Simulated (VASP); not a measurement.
# H4BrN (P-43m) in VASP: notebook

H4BrN is run at these levels: PBEsol; tasks: relaxation of the atoms.

All numbers are computed with VASP 6.6.1; they aren't measurements. Logs are shortened: lines on timing, memory, paths and dates and some standing lists are left out, and cuts for length are marked.

## 1. The cell of the first run

The structure is cubic, space group P-43m (No. 215). Conventional cell: a = 3.889 Å, b = 3.889 Å, c = 3.889 Å, α = 90.00°, β = 90.00°, γ = 90.00°. H (site symmetry 3m) has 1 N at 1.04 Å within 1.4 Å. Within 3.2 Å of Br (site symmetry -43m) lie 16 H at 2.33 to 3.18 Å. N (site symmetry -43m) has 4 H at 1.04 Å within 1.4 Å.

## 2. Relaxation of the atoms, PBEsol (9.81 Å³/atom)

The input, INCAR:

```
SYSTEM = H4BrN
  PREC = Accurate
  ENCUT = 520
  EDIFF = 1E-7
  ISMEAR = 0
  SIGMA = 0.02
  LREAL = .FALSE.
  LASPH = .TRUE.
  NELM = 120
  ALGO = Normal
  ISIF = 2
  LWAVE = .FALSE.
  LCHARG = .FALSE.
  GGA = PS
  IBRION = 2
  NSW = 50
  EDIFFG = -0.01
  GGA_COMPAT = .FALSE.
  NELMIN = 4
```

The input, KPOINTS:

```
Automatic mesh
0
G
  6 6 6
  0 0 0
```

The input, POSCAR:

```
H4BrN
1.0
    3.8892835929      0.0000000000      0.0000000000
    0.0000000000      3.8892835929      0.0000000000
    0.0000000000      0.0000000000      3.8892835929
H Br N
4 1 1
Direct
    0.1538310290      0.1538310290      0.1538310290
    0.1538310290      0.8461689710      0.8461689710
    0.8461689710      0.8461689710      0.1538310290
    0.8461689710      0.1538310290      0.8461689710
    0.5000000000      0.5000000000      0.5000000000
    0.0000000000      0.0000000000      0.0000000000
```

Potentials or basis: VASP PAW PBE potentials, release 64 (H, Br, N).

Started as:

```console
cat potpaw_PBE.64/H/POTCAR potpaw_PBE.64/Br/POTCAR potpaw_PBE.64/N/POTCAR > POTCAR
mpirun -np 1 vasp_std > vasp.out
```

OUTCAR:

```text
SYSTEM = H4BrN
   PREC = Accurate
   ENCUT = 520
   EDIFF = 1E-7
   ISMEAR = 0
   LREAL = .FALSE.
   LASPH = .TRUE.
   NELM = 120
   ISIF = 2
   GGA = PS
   IBRION = 2
   NSW = 50
   EDIFFG = -0.01
   NELMIN = 4

 ion  position               nearest neighbor table
   1  0.154  0.154  0.154-   6 1.04
   2  0.154  0.846  0.846-   6 1.04
   3  0.846  0.846  0.154-   6 1.04
   4  0.846  0.154  0.846-   6 1.04
   5  0.500  0.500  0.500-
   6  0.000  0.000  0.000-   1 1.04   2 1.04   3 1.04   4 1.04

  LATTYP: Found a simple cubic cell.
 ALAT       =     3.8892835929

  Lattice vectors:

 A1 = (   3.8892835929,   0.0000000000,   0.0000000000)
 A2 = (   0.0000000000,   3.8892835929,   0.0000000000)
 A3 = (   0.0000000000,   0.0000000000,   3.8892835929)

Analysis of symmetry for initial positions (statically):
=====================================================================
 Subroutine PRICEL returns:
 Original cell was already a primitive cell.

 Routine SETGRP: Setting up the symmetry group for a
 simple cubic supercell.

 Subroutine GETGRP returns: Found 24 space group operations
 (whereof 24 operations were pure point group operations)
 out of a pool of 48 trial point group operations.

The static configuration has the point symmetry T_d .

Analysis of symmetry for dynamics (positions and initial velocities):
=====================================================================
 Subroutine PRICEL returns:
 Original cell was already a primitive cell.

 Routine SETGRP: Setting up the symmetry group for a
 simple cubic supercell.

 Subroutine GETGRP returns: Found 24 space group operations
 (whereof 24 operations were pure point group operations)
 out of a pool of 48 trial point group operations.

The dynamic configuration has the point symmetry T_d .

 Subroutine INISYM returns: Found 24 space group operations
 (whereof 24 operations are pure point group operations),
 and found     1 'primitive' translations

----------------------------------------------------------------------------------------

                                     Primitive cell

  volume of cell :      58.8314

  direct lattice vectors                    reciprocal lattice vectors
     3.889283593  0.000000000  0.000000000     0.257116761  0.000000000  0.000000000
     0.000000000  3.889283593  0.000000000     0.000000000  0.257116761  0.000000000
     0.000000000  0.000000000  3.889283593     0.000000000  0.000000000  0.257116761

  length of vectors
     3.889283593  3.889283593  3.889283593     0.257116761  0.257116761  0.257116761

  position of ions in fractional coordinates (direct lattice)
     0.153831029  0.153831029  0.153831029
     0.153831029  0.846168971  0.846168971
     0.846168971  0.846168971  0.153831029
     0.846168971  0.153831029  0.846168971
     0.500000000  0.500000000  0.500000000
     0.000000000  0.000000000  0.000000000

  ion indices of the primitive-cell ions
   primitive index   ion index
                 1           1
                 2           2
                 3           3
                 4           4
                 5           5
                 6           6

----------------------------------------------------------------------------------------

 KPOINTS: Automatic mesh

Automatic generation of k-mesh.
 Grid dimensions read from file:
 generate k-points for:    6    6    6

 Generating k-lattice:

  Cartesian coordinates                     Fractional coordinates (reciprocal lattice)
     0.042852793  0.000000000  0.000000000     0.166666667  0.000000000  0.000000000
     0.000000000  0.042852793  0.000000000     0.000000000  0.166666667  0.000000000
     0.000000000  0.000000000  0.042852793     0.000000000  0.000000000  0.166666667

  Length of vectors
     0.042852793  0.042852793  0.042852793

  Shift w.r.t. Gamma in fractional coordinates (k-lattice)
     0.000000000  0.000000000  0.000000000

 Subroutine IBZKPT returns following result:
 ===========================================

 Found     20 irreducible k-points:

 Following reciprocal coordinates:
            Coordinates               Weight
  0.000000  0.000000  0.000000      1.000000
  0.166667  0.000000  0.000000      6.000000
  0.333333  0.000000  0.000000      6.000000
  0.500000  0.000000  0.000000      3.000000
  0.166667  0.166667  0.000000     12.000000
  0.333333  0.166667  0.000000     24.000000
[... 12 lines left out ...]
  0.500000  0.500000  0.333333      6.000000
  0.500000  0.500000  0.500000      1.000000
   k-points           NKPTS =     20   k-points in BZ     NKDIM =     20   number of bands    NBANDS=     12
   number of dos      NEDOS =    301   number of ions     NIONS =      6
   total plane-waves  NPLWV =  27000
   dimension x,y,z NGX =    30 NGY =   30 NGZ =   30
   dimension x,y,z NGXF=    60 NGYF=   60 NGZF=   60
   ions per type =               4   1   1
   NGX,Y,Z   is equivalent  to a cutoff of  12.82, 12.82, 12.82 a.u.
   NGXF,Y,Z  is equivalent  to a cutoff of  25.65, 25.65, 25.65 a.u.
 SYSTEM =  H4BrN
   PREC   = accura    normal or accurate (medium, high low for compatibility)
   ISTART =      0    job   : 0-new  1-cont  2-samecut
   ICHARG =      2    charge: 1-file 2-atom 10-const
   ISPIN  =      1    spin polarized calculation?
   LNONCOLLINEAR =      F non collinear calculations
   LSORBIT =      F    spin-orbit coupling
   LASPH  =      T    aspherical Exc in radial PAW
   ENCUT  =  520.0 eV  38.22 Ry    6.18 a.u.   7.23  7.23  7.23*2*pi/ulx,y,z
   NELM   =    120;   NELMIN=  4; NELMDL= -5     # of ELM steps
   EDIFF  = 0.1E-06   stopping-criterion for ELM
   LREAL  =      F    real-space projection
   EDIFFG = -.1E-01   stopping-criterion for IOM
   NSW    =     50    number of steps for IOM
   IBRION =      2    ionic relax: 0-MD 1-quasi-New 2-CG
   NFREE  =      1    steps in history (QN), initial steepest desc. (CG)
   ISIF   =      2    stress and relaxation
   ISYM   =      2    0-nonsym 1-usesym 2-fastsym
   POTIM  = 0.5000    time-step for ionic-motion
   TEBEG  =    0.0;   TEEND  =   0.0 temperature during run
   PSTRESS=    0.0 pullay stress
   NELECT =      16.0000    total number of electrons
   NUPDOWN=      -1.0000    fix difference up-down
   EMIN   =  10.00;   EMAX   =-10.00  energy-range for DOS
   EFERMI =   0.00;   METHOD = LEGACY
   ISMEAR =     0;   SIGMA  =   0.02  broadening in eV -4-tet -1-fermi 0-gaus
   EFERMI_NEDOS =   21; number of points for ismear=-14 and -15
   IALGO  =     38    algorithm
   IMIX   =      4    mixing-type and parameters
     AMIX     =   0.40;   BMIX     =  1.00
     AMIX_MAG =   1.60;   BMIX_MAG =  1.00
  volume/ion in A,a.u.               =       9.81        66.17
  Fermi-wavevector in a.u.,A,eV,Ry     =   1.060666  2.004368 15.306715  1.125012
  Thomas-Fermi vector in A             =   2.196055
   LORBIT       =      0    0 simple, 1 ext, 2 COOP (PROOUT), +10 PAW based schemes
   GGA     = PS    functional components
   LHFCALC =     F    Hartree Fock is set to
   AEXX    =    0.0000 exact exchange contribution
   IVDW    =     0    specifies the selected vdW correction
   LEPSILON=     F    determine dielectric tensor
   LRPA    =     F    only Hartree local field effects (RPA)
 conjugate gradient relaxation of ions
 non-spin polarized calculation
 Gauss-broadening in eV      SIGMA  =   0.02
  energy-cutoff  :      520.00
  volume of cell :       58.83
 maximum number of plane-waves:      1622
 NGX is ok and might be reduce to    30
   NGX = 15   NGY = 15   NGZ = 15

--------------------------------------- Ionic step        1  -------------------------------------------

 number of electron      16.0000000 magnetization

 Free energy of the ion-electron system (eV)
  ---------------------------------------------------
  ext. energy  EPLUGINS =         0.00000000
  ---------------------------------------------------
  free energy    TOTEN  =       -27.11387368 eV

  energy without entropy =      -27.11387368  energy(sigma->0) =      -27.11387368

------------------------ aborting loop because EDIFF is reached ----------------------------------------

  FORCE on cell =-STRESS in cart. coord.  units (eV):
  Direction    XX          YY          ZZ          XY          YZ          ZX
  --------------------------------------------------------------------------------------
  -------------------------------------------------------------------------------------
  Total        1.0897143      1.0897143      1.0897143      0.0000000      0.0000000     -0.0000000
  in kB       29.6766168     29.6766168     29.6766168      0.0000000      0.0000000     -0.0000000
  external PRESSURE =      29.6766168 kB  Pullay stress =       0.0000000 kB
[... 65 lines left out ...]
  energy  without entropy=      -27.1186866753  energy(sigma->0) =      -27.11868668

--------------------------------------- Ionic step        3  -------------------------------------------

 number of electron      16.0000000 magnetization

 Free energy of the ion-electron system (eV)
  ---------------------------------------------------
  ext. energy  EPLUGINS =         0.00000000
  ---------------------------------------------------
  free energy    TOTEN  =       -27.12291547 eV

  energy without entropy =      -27.12291547  energy(sigma->0) =      -27.12291547

 E-fermi :   0.1003     XC(G=0):  -8.8223

 val. band max:       -0.0264563993   @ k =   0.5000   0.5000   0.0000
 cond. band min:       4.4357131264   @ k =   0.0000   0.0000   0.0000
 fundamental gap:      4.4621695257
 Fermi energy:         0.1002719992

 k-point     1 :       0.0000    0.0000    0.0000
  band No.  band energies     occupation
      1     -17.8256      2.00000
      2     -12.8032      2.00000
      3      -7.0981      2.00000
      4      -7.0981      2.00000
      5      -7.0981      2.00000
      6      -0.0384      2.00000
      7      -0.0384      2.00000
      8      -0.0384      2.00000
      9       4.4357      0.00000
     10       6.7389      0.00000
     11       6.7389      0.00000
     12       9.9150      0.00000
[... 316 lines left out ...]
  FREE ENERGIE OF THE ION-ELECTRON SYSTEM (eV)
  ---------------------------------------------------
  free  energy   TOTEN  =       -27.1229154676 eV

  energy  without entropy=      -27.1229154676  energy(sigma->0) =      -27.12291547

 reached required accuracy - stopping structural energy minimisation
```

Wall time 61 s (1 thread of Intel Xeon 8259CL, shared host); peak memory 0.17 GiB.

What came out:

* Free energy: -27.1229 eV
* Energy gained by relaxing: 1.5 meV/atom
* Ionic steps: 3
* Pressure after relaxing: 1.5 GPa
* Band gap on the k mesh: 4.46 eV (least direct gap 4.47 eV)

The path:
```
step  energy change (eV)  largest force (eV/Å)  pressure (GPa)
   1              0.0000                0.4019            2.97
   2             -0.0048                0.2629            0.46
   3             -0.0090                0.0001            1.47
```

Final structure:
```
H Br N
1.0
     3.88928    0.00000    0.00000
     0.00000    3.88928    0.00000
     0.00000    0.00000    3.88928
H Br N
4 1 1
Direct
  0.15552 0.15552 0.15552
  0.15552 0.84448 0.84448
  0.84448 0.84448 0.15552
  0.84448 0.15552 0.84448
  0.50000 0.50000 0.50000
  0.00000 0.00000 0.00000
```

Levels at points of the mesh, in eV from the valence-band top:
```csv
k point,band 5,band 6,band 7,band 8,band 9,band 10,band 11,band 12
"(0.00, 0.00, 0.00)",-7.07,-0.01,-0.01,-0.01,4.46,6.77,6.77,9.94
"(0.50, 0.00, 0.00)",-6.94,-2.11,-0.24,-0.24,7.41,8.71,8.87,9.55
"(0.50, 0.50, 0.00)",-6.80,-1.04,-1.04,0.00,5.66,6.58,8.03,8.03
"(0.50, 0.50, 0.50)",-7.36,-1.67,-1.67,-1.67,8.10,8.10,8.10,10.69
```

Caveat: the PAW data sets were made with another functional, which shifts forces and pressure a little. A k mesh can miss the band edges.

## 3. Relaxation of the atoms, PBEsol (10.12 Å³/atom)

This run uses another cell than the first one, of 10.12 Å³/atom.

The input, INCAR:

```
SYSTEM = H4BrN
PREC = Accurate
ENCUT = 520
EDIFF = 1E-7
ISMEAR = 0
SIGMA = 0.02
LREAL = .False.
LASPH = .True.
NELM = 120
ALGO = Normal
ISIF = 2
LWAVE = .False.
LCHARG = .False.
GGA = PS
IBRION = 2
NSW = 50
EDIFFG = -0.01
GGA_COMPAT = .False.
NELMIN = 4
```

The input, KPOINTS:

```
Automatic mesh
0
Gamma
  6 6 6
  0 0 0
```

The input, POSCAR:

```
H4BrN
1.0
    3.9302264290      0.0000000000      0.0000000000
    0.0000000000      3.9302264290      0.0000000000
    0.0000000000      0.0000000000      3.9302264290
H Br N
4 1 1
Direct
    0.1522585420      0.1522585420      0.1522585420
    0.1522585420      0.8477414580      0.8477414580
    0.8477414580      0.8477414580      0.1522585420
    0.8477414580      0.1522585420      0.8477414580
    0.5000000000      0.5000000000      0.5000000000
    0.0000000000      0.0000000000      0.0000000000
```

Potentials or basis: VASP PAW PBE potentials, release 64 (H, Br, N).

Started as:

```console
cat potpaw_PBE.64/H/POTCAR potpaw_PBE.64/Br/POTCAR potpaw_PBE.64/N/POTCAR > POTCAR
mpirun -np 1 vasp_std > vasp.out
```

Wall time 67 s (1 thread of Intel Xeon 8259CL, shared host); peak memory 0.17 GiB.

The run converged. Its results:

```yaml
Free_energy: -27.1365 eV
Energy_gained_by_relaxing: 1.4 meV/atom
Ionic_steps: 3
Pressure_after_relaxing: 0.6 GPa
Band_gap_on_the_k_mesh: 4.31 eV (least direct gap 4.34 eV)
```

The path:
| step | energy change (eV) | largest force (eV/Å) | pressure (GPa) |
| --- | --- | --- | --- |
| 1 | 0.0000 | 0.3909 | 2.00 |
| 2 | -0.0046 | 0.2565 | -0.40 |
| 3 | -0.0086 | 0.0000 | 0.56 |

Final structure:
```yaml
crystal:
  lattice:
    - [3.93023, 0.00000, 0.00000]
    - [0.00000, 3.93023, 0.00000]
    - [0.00000, 0.00000, 3.93023]
  atoms:
    - { symbol: H, position: [0.15389, 0.15389, 0.15389] }
    - { symbol: H, position: [0.15389, 0.84611, 0.84611] }
    - { symbol: H, position: [0.84611, 0.84611, 0.15389] }
    - { symbol: H, position: [0.84611, 0.15389, 0.84611] }
    - { symbol: Br, position: [0.50000, 0.50000, 0.50000] }
    - { symbol: N, position: [0.00000, 0.00000, 0.00000] }
```

Levels at points of the mesh, in eV from the valence-band top:
```csv
k point,band 6,band 7,band 8,band 9,band 10,band 11
"(0.00, 0.00, 0.00)",-0.03,-0.03,-0.03,4.31,6.79,6.79
"(0.50, 0.00, 0.00)",-2.03,-0.22,-0.22,7.24,8.47,8.87
"(0.50, 0.50, 0.00)",-1.03,-1.03,0.00,5.61,6.52,8.00
"(0.50, 0.50, 0.50)",-1.59,-1.59,-1.59,7.99,7.99,7.99
```

Caveat: the PAW data sets were made with another functional, which shifts forces and pressure a little.

(Part 1 of 2 ends here.)
